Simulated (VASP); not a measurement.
# Si (P6_3/mmc) in VASP: notebook

One crystal, Si, is run at these levels: revPBE+D3(BJ), revPBE+D4, revPBE, BLYP, RPBE; tasks: relaxation of cell and atoms, single point.

Program: VASP 6.6.1. These are calculated values, not measurements. Logs are shortened: lines on timing, memory, paths and dates and some standing lists are left out, and cuts for length are marked.

## (1) The crystal as given

It takes space group P6_3/mmc (No. 194, hexagonal). The conventional cell has a = 3.831 Å, b = 3.831 Å, c = 6.333 Å, α = 90.00°, β = 90.00°, γ = 120.00°. Si (site symmetry 3m) is surrounded by 4 Si at 2.35 to 2.37 Å.

This isn't the form of Si at room conditions, which is diamond.

## (2) Relaxation of cell and atoms, revPBE+D3(BJ)

The input, INCAR:

```
SYSTEM = Si
PREC = Accurate
ENCUT = 600
EDIFF = 1E-7
ISMEAR = -1
SIGMA = 0.05
LREAL = .False.
LASPH = .True.
NELM = 80
ALGO = Normal
ISIF = 3
LWAVE = .False.
LCHARG = .False.
GGA = RE
IVDW = 12
IBRION = 2
NSW = 60
EDIFFG = -0.01
```

The input, KPOINTS:

```
regular mesh
0
Gamma
  8 8 4
  0 0 0
```

The input, POSCAR:

```
Si
1.0
    3.8313174605      0.0000000000      0.0000000000
   -1.9156587303      3.3180182508      0.0000000000
    0.0000000000      0.0000000000      6.3326220002
Si
4
Direct
    0.6666666667      0.3333333333      0.9369905000
    0.3333333333      0.6666666667      0.4369905000
    0.6666666667      0.3333333333      0.5630095000
    0.3333333333      0.6666666667      0.0630095000
```

Potentials or basis: VASP PAW PBE potentials, release 64 (Si).

The run is started by

```bash
$ cat potpaw_PBE.64/Si/POTCAR > POTCAR
$ mpirun -np 1 vasp_std > vasp.out
```

OUTCAR:

```text
SYSTEM = Si
   PREC = Accurate
   ENCUT = 600
   EDIFF = 1E-7
   ISMEAR = -1
   LREAL = .False.
   LASPH = .True.
   NELM = 80
   ISIF = 3
   GGA = RE
   IVDW = 12
   IBRION = 2
   NSW = 60
   EDIFFG = -0.01
 IVDW          = 12

 ion  position               nearest neighbor table
   1  0.667  0.333  0.937-   4 2.35   4 2.35   4 2.35   3 2.37
   2  0.333  0.667  0.437-   3 2.35   3 2.35   3 2.35   4 2.37
   3  0.667  0.333  0.563-   2 2.35   2 2.35   2 2.35   1 2.37
   4  0.333  0.667  0.063-   1 2.35   1 2.35   1 2.35   2 2.37

  LATTYP: Found a hexagonal cell.
 ALAT       =     3.8313174605
 C/A-ratio  =     1.6528575524

  Lattice vectors:

 A1 = (   3.8313174605,   0.0000000000,   0.0000000000)
 A2 = (  -1.9156587303,   3.3180182508,   0.0000000000)
 A3 = (   0.0000000000,   0.0000000000,   6.3326220002)

Analysis of symmetry for initial positions (statically):
=====================================================================
 Subroutine PRICEL returns:
 Original cell was already a primitive cell.

 Routine SETGRP: Setting up the symmetry group for a
 hexagonal supercell.

 Subroutine GETGRP returns: Found 24 space group operations
 (whereof 12 operations were pure point group operations)
 out of a pool of 24 trial point group operations.

The static configuration has the point symmetry D_3d.
 The point group associated with its full space group is D_6h.

Analysis of symmetry for dynamics (positions and initial velocities):
=====================================================================
 Subroutine PRICEL returns:
 Original cell was already a primitive cell.

 Routine SETGRP: Setting up the symmetry group for a
 hexagonal supercell.

 Subroutine GETGRP returns: Found 24 space group operations
 (whereof 12 operations were pure point group operations)
 out of a pool of 24 trial point group operations.

The dynamic configuration has the point symmetry D_3d.
 The point group associated with its full space group is D_6h.

 Subroutine INISYM returns: Found 24 space group operations
 (whereof 12 operations are pure point group operations),
 and found     1 'primitive' translations

----------------------------------------------------------------------------------------

                                     Primitive cell

  volume of cell :      80.5027

  direct lattice vectors                    reciprocal lattice vectors
     3.831317461  0.000000000  0.000000000     0.261006823  0.150692360  0.000000000
    -1.915658730  3.318018251  0.000000000     0.000000000  0.301384720  0.000000000
     0.000000000  0.000000000  6.332622000     0.000000000  0.000000000  0.157912473

  length of vectors
     3.831317461  3.831317461  6.332622000     0.301384720  0.301384720  0.157912473

  position of ions in fractional coordinates (direct lattice)
     0.666666667  0.333333333  0.936990500
     0.333333333  0.666666667  0.436990500
     0.666666667  0.333333333  0.563009500
     0.333333333  0.666666667  0.063009500

  ion indices of the primitive-cell ions
   primitive index   ion index
                 1           1
                 2           2
                 3           3
                 4           4

----------------------------------------------------------------------------------------

 KPOINTS: regular mesh

Automatic generation of k-mesh.
 Grid dimensions read from file:
 generate k-points for:    8    8    4

 Generating k-lattice:

  Cartesian coordinates                     Fractional coordinates (reciprocal lattice)
     0.032625853  0.018836545  0.000000000     0.125000000  0.000000000  0.000000000
     0.000000000  0.037673090  0.000000000     0.000000000  0.125000000  0.000000000
     0.000000000  0.000000000  0.039478118     0.000000000  0.000000000  0.250000000

  Length of vectors
     0.037673090  0.037673090  0.039478118

  Shift w.r.t. Gamma in fractional coordinates (k-lattice)
     0.000000000  0.000000000  0.000000000

 Subroutine IBZKPT returns following result:
 ===========================================

 Found     30 irreducible k-points:

 Following reciprocal coordinates:
            Coordinates               Weight
  0.000000  0.000000  0.000000      1.000000
  0.125000  0.000000  0.000000      6.000000
  0.250000  0.000000  0.000000      6.000000
  0.375000  0.000000  0.000000      6.000000
  0.500000  0.000000  0.000000      3.000000
  0.125000  0.125000  0.000000      6.000000
[... 16 lines left out ...]
  0.250000  0.000000  0.500000      6.000000
  0.375000  0.000000  0.500000      6.000000
 [... further k-points ...]
   k-points           NKPTS =     30   k-points in BZ     NKDIM =     30   number of bands    NBANDS=     12
   number of dos      NEDOS =    301   number of ions     NIONS =      4
   total plane-waves  NPLWV =  55296
   dimension x,y,z NGX =    32 NGY =   32 NGZ =   54
   dimension x,y,z NGXF=    64 NGYF=   64 NGZF=  108
   ions per type =               4
   NGX,Y,Z   is equivalent  to a cutoff of  13.89, 13.89, 14.18 a.u.
   NGXF,Y,Z  is equivalent  to a cutoff of  27.77, 27.77, 28.35 a.u.
 SYSTEM =  Si
   PREC   = accura    normal or accurate (medium, high low for compatibility)
   ISTART =      0    job   : 0-new  1-cont  2-samecut
   ICHARG =      2    charge: 1-file 2-atom 10-const
   ISPIN  =      1    spin polarized calculation?
   LNONCOLLINEAR =      F non collinear calculations
   LSORBIT =      F    spin-orbit coupling
   LASPH  =      T    aspherical Exc in radial PAW
   ENCUT  =  600.0 eV  44.10 Ry    6.64 a.u.   7.65  7.65 12.65*2*pi/ulx,y,z
   NELM   =     80;   NELMIN=  2; NELMDL= -5     # of ELM steps
   EDIFF  = 0.1E-06   stopping-criterion for ELM
   LREAL  =      F    real-space projection
   EDIFFG = -.1E-01   stopping-criterion for IOM
   NSW    =     60    number of steps for IOM
   IBRION =      2    ionic relax: 0-MD 1-quasi-New 2-CG
   NFREE  =      1    steps in history (QN), initial steepest desc. (CG)
   ISIF   =      3    stress and relaxation
   ISYM   =      2    0-nonsym 1-usesym 2-fastsym
   POTIM  = 0.5000    time-step for ionic-motion
   TEBEG  =    0.0;   TEEND  =   0.0 temperature during run
   PSTRESS=    0.0 pullay stress
   NELECT =      16.0000    total number of electrons
   NUPDOWN=      -1.0000    fix difference up-down
   EMIN   =  10.00;   EMAX   =-10.00  energy-range for DOS
   EFERMI =   0.00;   METHOD = LEGACY
   ISMEAR =    -1;   SIGMA  =   0.05  broadening in eV -4-tet -1-fermi 0-gaus
   EFERMI_NEDOS =   21; number of points for ismear=-14 and -15
   IALGO  =     38    algorithm
   IMIX   =      4    mixing-type and parameters
     AMIX     =   0.40;   BMIX     =  1.00
     AMIX_MAG =   1.60;   BMIX_MAG =  1.00
  volume/ion in A,a.u.               =      20.13       135.81
  Fermi-wavevector in a.u.,A,eV,Ry     =   0.955384  1.805414 12.418837  0.912759
  Thomas-Fermi vector in A             =   2.084217
   LORBIT       =      0    0 simple, 1 ext, 2 COOP (PROOUT), +10 PAW based schemes
   GGA     = RE    functional components
   LHFCALC =     F    Hartree Fock is set to
   AEXX    =    0.0000 exact exchange contribution
   IVDW    =    12    specifies the selected vdW correction
   LEPSILON=     F    determine dielectric tensor
   LRPA    =     F    only Hartree local field effects (RPA)
 conjugate gradient relaxation of ions
 non-spin polarized calculation
  energy-cutoff  :      600.00
  volume of cell :       80.50
 maximum number of plane-waves:      2738
 NGX is ok and might be reduce to    32
   NGX = 15   NGY = 15   NGZ = 25

--------------------------------------- Ionic step        1  -------------------------------------------

 number of electron      16.0000000 magnetization

 Free energy of the ion-electron system (eV)
  ---------------------------------------------------
  ext. energy  EPLUGINS =         0.00000000
  ---------------------------------------------------
  free energy    TOTEN  =       -20.79991507 eV

  energy without entropy =      -20.79979536  energy(sigma->0) =      -20.79985522

------------------------ aborting loop because EDIFF is reached ----------------------------------------

 Edisp (eV)   -2.44048

 E8    (eV) :    -1.6737

  FORCE on cell =-STRESS in cart. coord.  units (eV):
  Direction    XX          YY          ZZ          XY          YZ          ZX
  --------------------------------------------------------------------------------------
  -------------------------------------------------------------------------------------
  Total      -1.24419    -1.24419    -1.21094     0.00000     0.00000     0.00000
  in kB     -24.76200   -24.76200   -24.10036     0.00000     0.00000     0.00000
  external pressure =      -24.54 kB  Pullay stress =        0.00 kB
[... 149 lines left out ...]
  energy  without entropy=      -23.2578181979  energy(sigma->0) =      -23.25791613

--------------------------------------- Ionic step        5  -------------------------------------------

 number of electron      16.0000000 magnetization

 Free energy of the ion-electron system (eV)
  ---------------------------------------------------
  ext. energy  EPLUGINS =         0.00000000
  ---------------------------------------------------
  free energy    TOTEN  =       -20.74810057 eV

  energy without entropy =      -20.74790247  energy(sigma->0) =      -20.74800152

 E-fermi :   6.5669     XC(G=0):  -9.4298

 val. band max:        6.3824226965   @ k =   0.0000   0.0000   0.0000
 cond. band min:       6.7763863457   @ k =   0.5000   0.0000   0.0000
 fundamental gap:      0.3939636491
 Fermi energy:         6.5668729953

 k-point     1 :       0.0000    0.0000    0.0000
  band No.  band energies     occupation
      1      -6.0033      2.00000
      2      -3.6518      2.00000
      3      -0.9706      2.00000
      4       4.8213      2.00000
      5       4.8213      2.00000
      6       5.9987      1.99998
      7       6.3824      1.95123
      8       6.3824      1.95123
      9       7.5359      0.00000
     10       8.3662      0.00000
     11       8.3662      0.00000
     12       8.7671      0.00000
[... 331 lines left out ...]
 k-point    24 :       0.3750    0.0000    0.5000
  band No.  band energies     occupation
      1      -3.6544      2.00000
      2      -3.6544      2.00000
      3      -0.0838      2.00000
      4      -0.0838      2.00000
      5       3.6364      2.00000
      6       3.6364      2.00000
      7       4.0514      2.00000
      8       4.0514      2.00000
      9       7.4404      0.00000
     10       7.4404      0.00000
     11       8.6559      0.00000
     12       8.6559      0.00000

 [... further k-points ...]

------------------------ aborting loop because EDIFF is reached ----------------------------------------

 Edisp (eV)   -2.50994

 E8    (eV) :    -1.7220

  FORCE on cell =-STRESS in cart. coord.  units (eV):
  Direction    XX          YY          ZZ          XY          YZ          ZX
  --------------------------------------------------------------------------------------
  -------------------------------------------------------------------------------------
  Total      -0.03546    -0.03546     0.00801     0.00000    -0.00000    -0.00000
  in kB      -0.72545    -0.72545     0.16394     0.00000    -0.00000    -0.00000
  external pressure =       -0.43 kB  Pullay stress =        0.00 kB
[... 19 lines left out ...]
  FREE ENERGIE OF THE ION-ELECTRON SYSTEM (eV)
  ---------------------------------------------------
  free  energy   TOTEN  =       -23.2580408666 eV

  energy  without entropy=      -23.2578427688  energy(sigma->0) =      -23.25794182

 reached required accuracy - stopping structural energy minimisation
```

It took 61 s on 1 thread of Intel Xeon Platinum 8488C (Sapphire Rapids), shared host; peak memory 0.23 GiB.

What came out:

| Property | Result |
| --- | --- |
| Free energy | -23.2580 eV |
| Relaxed volume | 19.58 Å³/atom |
| Relaxed cell | a = 3.796 Å, b = 3.796 Å, c = 6.277 Å, α = 90.00°, β = 90.00°, γ = 120.00° |
| Space group after relaxing (to 0.05 Å) | P6_3/mmc (No. 194) |
| Energy gained by relaxing | 4.4 meV/atom |
| Ionic steps | 5 |
| Pressure after relaxing | 0.0 GPa |
| Band gap on the k mesh | 0.39 eV, indirect (least direct gap 1.15 eV) |
| Dispersion energy per atom | -0.627 eV |

The path:
| step | energy change (eV) | largest force (eV/Å) | pressure (GPa) | volume (Å³) |
| --- | --- | --- | --- | --- |
| 1 | 0.0000 | 0.0019 | -2.45 | 80.50 |
| 2 | -0.0109 | 0.0248 | 1.67 | 76.96 |
| 3 | -0.0176 | 0.0160 | 0.01 | 78.28 |
| 4 | -0.0176 | 0.0157 | -0.04 | 78.32 |
| 5 | -0.0176 | 0.0006 | -0.04 | 78.32 |

Final structure:
```
Si
1.0
     3.79568    0.00000    0.00000
    -1.89784    3.28716    0.00000
     0.00000    0.00000    6.27683
Si
4
Direct
  0.66667 0.33333 0.93687
  0.33333 0.66667 0.43687
  0.66667 0.33333 0.56313
  0.33333 0.66667 0.06313
```

Caveat: the PAW data sets were made with another functional, which shifts forces and pressure a little.

(Continued in part 2 of 3.)
